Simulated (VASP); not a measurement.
# CsMg3 (Pmm2) in VASP: further runs, part 2 of 2

VASP 6.6.1.

## 4. Relaxation of cell and atoms, LDA, target pressure 10 GPa, at which the enthalpy is minimised

Input file INCAR:

```
SYSTEM = CsMg3
PREC     = Accurate       ! precision mode
ENCUT    = 600            ! plane-wave cutoff, eV
EDIFF    = 1E-7           ! SCF threshold, eV
ISMEAR   = -1             ! smearing method
SIGMA    = 0.05           ! smearing width, eV
LREAL    = .FALSE.        ! projectors in reciprocal space
LASPH    = .TRUE.         ! aspherical terms in the spheres
NELM     = 100            ! most SCF steps
ALGO     = Normal         ! electronic algorithm
ISIF     = 3              ! what is computed and relaxed
LWAVE    = .FALSE.        ! write WAVECAR
LCHARG   = .FALSE.        ! write CHGCAR
IBRION   = 2              ! ionic algorithm
NSW      = 40             ! ionic steps
EDIFFG   = -0.01          ! ionic threshold
PSTRESS  = 100
```

Input file KPOINTS:

```
regular mesh
0
G
  5 5 3
  0 0 0
```

Input file POSCAR:

```
CsMg3
1.0
    3.7526040000      0.0000000000      0.0000000000
    0.0000000000      4.9007570000      0.0000000000
    0.0000000000      0.0000000000      8.4345170000
Cs Mg
1 3
Direct
    0.5000000000      0.0000000000      0.1375930000
    0.5000000000      0.5000000000      0.7490380000
    0.0000000000      0.5000000000      0.4491800000
    0.0000000000      0.0000000000      0.6641890000
```

Potentials or basis: VASP PAW LDA potentials, release 64 (Cs_sv, Mg).

The run is started by

```sh
$ cat potpaw_LDA.64/Cs_sv/POTCAR potpaw_LDA.64/Mg/POTCAR > POTCAR
$ mpirun -np 1 vasp_std > vasp.out
```

OUTCAR:

```text
SYSTEM = CsMg3
   PREC = Accurate
   ENCUT = 600
   EDIFF = 1E-7
   ISMEAR = -1
   LREAL = .FALSE.
   LASPH = .TRUE.
   NELM = 100
   ISIF = 3
   IBRION = 2
   NSW = 40
   EDIFFG = -0.01
   PSTRESS = 100

 ion  position               nearest neighbor table
   1  0.500  0.000  0.138-
   2  0.500  0.500  0.749-   3 3.15   3 3.15   4 3.17   4 3.17   4 3.17   4 3.17
   3  0.000  0.500  0.449-   4 3.05   4 3.05   2 3.15   2 3.15
   4  0.000  0.000  0.664-   3 3.05   3 3.05   2 3.17   2 3.17   2 3.17   2 3.17

  LATTYP: Found a simple orthorhombic cell.
 ALAT       =     3.7526040000
 B/A-ratio  =     1.3059616735
 C/A-ratio  =     2.2476437695

  Lattice vectors:

 A1 = (   3.7526040000,   0.0000000000,   0.0000000000)
 A2 = (   0.0000000000,   4.9007570000,   0.0000000000)
 A3 = (   0.0000000000,   0.0000000000,   8.4345170000)

Analysis of symmetry for initial positions (statically):
=====================================================================
 Subroutine PRICEL returns:
 Original cell was already a primitive cell.

 Routine SETGRP: Setting up the symmetry group for a
 simple orthorhombic supercell.

 Subroutine GETGRP returns: Found  4 space group operations
 (whereof  4 operations were pure point group operations)
 out of a pool of  8 trial point group operations.

The static configuration has the point symmetry C_2v.

Analysis of symmetry for dynamics (positions and initial velocities):
=====================================================================
[... 285 lines left out ...]
      2      -6.6144      2.00000
      3      -6.3748      2.00000
      4      -3.4143      2.00000
      5      -2.2962      2.00000
      6       1.5249      2.00000
      7       3.5581      1.99861
      8       3.6247      1.99475
      9       4.5717      0.00000
     10       4.7198      0.00000
     11       6.1200      0.00000
[... 225 lines left out ...]
 k-point    18 :       0.4000    0.4000    0.3333
  band No.  band energies     occupation
      1     -18.5069      2.00000
      2      -7.8704      2.00000
      3      -5.7726      2.00000
      4      -5.7193      2.00000
      5       1.0527      2.00000
      6       2.2220      2.00000
      7       2.6975      2.00000
      8       3.6431      1.99243
      9       4.4922      0.00002
     10       5.5722      0.00000
     11       6.3706      0.00000

[... ionic steps 4 to 30 ...]

--------------------------------------- Ionic step       31  -------------------------------------------

 number of electron      15.0000001 magnetization

------------------------ aborting loop because EDIFF is reached ----------------------------------------
[... 75 lines left out ...]
--------------------------------------- Ionic step       33  -------------------------------------------

 number of electron      15.0000001 magnetization

 Free energy of the ion-electron system (eV)
  ---------------------------------------------------
  ext. energy  EPLUGINS =         0.00000000
  ---------------------------------------------------
  free energy    TOTEN  =        -4.61715642 eV

  energy without entropy =       -4.60677406  energy(sigma->0) =       -4.61196524

 E-fermi :   3.9565     XC(G=0):  -9.4776

 val. band max:        3.9020480172   @ k =   0.0000   0.4000   0.0000
 cond. band min:       3.9735999182   @ k =   0.2000   0.0000   0.3333
 fundamental gap:      0.0715519010
 Fermi energy:         3.9565248331

 k-point     1 :       0.0000    0.0000    0.0000
  band No.  band energies     occupation
      1     -19.3342      2.00000
      2      -6.5996      2.00000
      3      -6.3741      2.00000
      4      -3.3862      2.00000
      5      -2.2369      2.00000
      6       1.4852      2.00000
      7       3.5657      1.99919
      8       3.7614      1.96045
      9       4.6095      0.00000
     10       4.7562      0.00000
     11       6.1193      0.00000
[... 271 lines left out ...]
  energy  without entropy=       -4.6067740643  energy(sigma->0) =       -4.61196524

  enthalpy is  TOTEN    =         1.0385690165 eV   P V=        5.6557254339

 reached required accuracy - stopping structural energy minimisation
```

OSZICAR:

```text
N       E                     dE             d eps       ncg     rms          rms(c)
DAV:   1     0.713856577949E+02    0.71386E+02   -0.52881E+03   396   0.110E+03
DAV:   2     0.198884278790E+01   -0.69397E+02   -0.66923E+02   577   0.140E+02
DAV:   3    -0.547411867763E+01   -0.74630E+01   -0.74129E+01   495   0.503E+01
[... 289 lines left out ...]
DAV:   1    -0.461717430618E+01   -0.10461E-03   -0.14249E-03   402   0.262E-01    0.179E-02
DAV:   2    -0.461716045491E+01    0.13851E-04   -0.46669E-05   444   0.507E-02    0.936E-03
DAV:   3    -0.461715669650E+01    0.37584E-05   -0.81809E-06   509   0.192E-02    0.313E-03
DAV:   4    -0.461715642900E+01    0.26750E-06   -0.96617E-07   420   0.621E-03    0.100E-03
DAV:   5    -0.461715641744E+01    0.11567E-07   -0.45653E-08   213   0.150E-03
  33 F= 0.10385690E+01 E0= 0.10437602E+01  d E =-.276554E-04
```

Run time: 6.3 min. Hardware: 1 thread of Intel Xeon Platinum 8488C (Sapphire Rapids), shared host; peak memory 0.25 GiB.

What came out:

| Property | Result |
| --- | --- |
| Free energy | -4.6172 eV |
| Relaxed volume | 22.65 Å³/atom |
| Relaxed cell | a = 3.125 Å, b = 5.075 Å, c = 5.714 Å, α = 90.00°, β = 90.00°, γ = 90.00° |
| Space group after relaxing (to 0.05 Å) | Pmm2 (No. 25) |
| Energy change on relaxing (the enthalpy is what falls) | +221.4 meV/atom |
| Ionic steps | 33 |
| Pressure after relaxing | 10.0 GPa |
| Largest force after relaxing | 0.005 eV/Å |
| Band gap on the k mesh | none (metal or under the smearing width) |

Forces on the atoms (eV/Å):
```
Cs   0.000  0.000 -0.005
Mg   0.000  0.000  0.005
Mg   0.000  0.000 -0.003
Mg   0.000  0.000  0.003
```

Step by step:
| step | energy change (eV) | largest force (eV/Å) | pressure (GPa) | volume (Å³) |
| --- | --- | --- | --- | --- |
| 1 | 0.0000 | 0.0974 | -1.46 | 155.12 |
| 2 | 0.8432 | 1.3110 | 10.38 | 100.79 |
| 3 | 0.8073 | 1.2824 | 10.08 | 101.36 |
| 4 | 0.7505 | 0.8996 | 10.11 | 99.78 |
| 5 | 0.8214 | 0.4730 | 10.74 | 96.33 |
| 6 | 0.8476 | 0.4284 | 10.88 | 95.88 |
| 7 | 0.6687 | 0.3023 | 9.08 | 97.66 |
| 8 | 0.6448 | 0.2935 | 8.78 | 98.01 |
| 9 | 0.7820 | 0.2146 | 9.99 | 94.96 |
| 10 | 1.1074 | 0.3148 | 12.73 | 89.38 |
| 11 | 1.0007 | 0.2891 | 11.93 | 90.98 |
| 12 | 1.0047 | 0.2848 | 11.96 | 90.61 |
| 13 | 1.0395 | 0.3390 | 12.13 | 89.41 |
| 14 | 1.2498 | 0.7009 | 13.15 | 86.54 |
| 15 | 1.0933 | 0.4717 | 12.47 | 88.39 |
| 16 | 0.9763 | 0.3843 | 11.40 | 89.83 |
| 17 | 0.7635 | 0.2209 | 9.33 | 92.96 |
| 18 | 0.7969 | 0.2467 | 9.66 | 92.41 |
| 19 | 0.8050 | 0.2246 | 9.74 | 92.24 |
| 20 | 0.8315 | 0.1598 | 9.97 | 91.73 |
| 21 | 0.8955 | 0.0793 | 10.49 | 90.72 |
| 22 | 0.8580 | 0.1041 | 10.20 | 91.29 |
| 23 | 0.8555 | 0.0808 | 10.13 | 91.28 |
| 24 | 0.8515 | 0.0732 | 9.98 | 91.27 |
| 25 | 0.8514 | 0.0937 | 9.92 | 91.27 |
| 26 | 0.8576 | 0.0678 | 9.95 | 91.13 |
| 27 | 0.8810 | 0.0361 | 10.02 | 90.69 |
| 28 | 0.8851 | 0.0394 | 10.03 | 90.63 |
| 29 | 0.8812 | 0.0223 | 9.98 | 90.69 |
| 30 | 0.8806 | 0.0223 | 9.97 | 90.69 |
| 31 | 0.8841 | 0.0123 | 10.00 | 90.64 |
| 32 | 0.8855 | 0.0106 | 10.00 | 90.61 |
| 33 | 0.8854 | 0.0054 | 9.99 | 90.61 |

Final structure:
```
Cs Mg
1.0
     3.12463    0.00000    0.00000
     0.00000    5.07524    0.00000
     0.00000    0.00000    5.71404
Cs Mg
1 3
Direct
  0.50000 0.00000 0.15208
  0.50000 0.50000 0.81127
  0.00000 0.50000 0.38111
  0.00000 0.00000 0.65555
```

Caveat: the cell is relaxed towards a set pressure, so the enthalpy falls and the energy may rise; the volume moved by over 15 % at a fixed basis, so the end points are rough. Spin-orbit coupling is left out, which matters for the levels of Cs.

## 5. The reference run

An earlier run on the cell as given: functional PBE; potentials or basis VASP PAW PBE potentials, release 64 (Cs_sv, Mg); cutoff 520 eV; k mesh 7 × 6 × 3; occupations fermi-dirac, width 0.05 eV; no spin polarisation.

* Pressure: 0.0 GPa
* Largest force: 0.075 eV/Å
* Band gap on the k mesh: none (metal or under the smearing width)

## 6. The runs side by side

| task | level | potentials or basis | cell | k mesh | cutoff (eV) | target pressure | gap on the mesh (eV) | pressure (GPa) | largest force (eV/Å) |
| --- | --- | --- | --- | --- | --- | --- | --- | --- | --- |
| relaxation of cell and atoms | LDA | VASP PAW LDA potentials, release 64 (Cs_sv, Mg) | relaxed to 2 GPa | 5 × 5 × 3 | 600 | 2 GPa | none | 2.0 | 0.01 |
| relaxation of cell and atoms | LDA | VASP PAW LDA potentials, release 64 (Cs_sv, Mg) | relaxed to 5 GPa | 5 × 5 × 3 | 600 | 5 GPa | none | 5.0 | 0.01 |
| relaxation of cell and atoms | LDA | VASP PAW LDA potentials, release 64 (Cs_sv, Mg) | relaxed to 10 GPa | 5 × 5 × 3 | 600 | 10 GPa | none | 10.0 | 0.01 |
| single point | PBE | VASP PAW PBE potentials, release 64 (Cs_sv, Mg) | as given | 7 × 6 × 3 | 520 | - | none | 0.0 | 0.08 |

Alike in all rows: no spin polarisation; smearing fermi-dirac 0.05 eV.

Caveats: the cell is relaxed towards a set pressure, so the enthalpy falls and the energy may rise (some runs); the volume moved by over 15 % at a fixed basis, so the end points are rough (some runs).

Absolute energies hang on the potentials; compare differences alone.
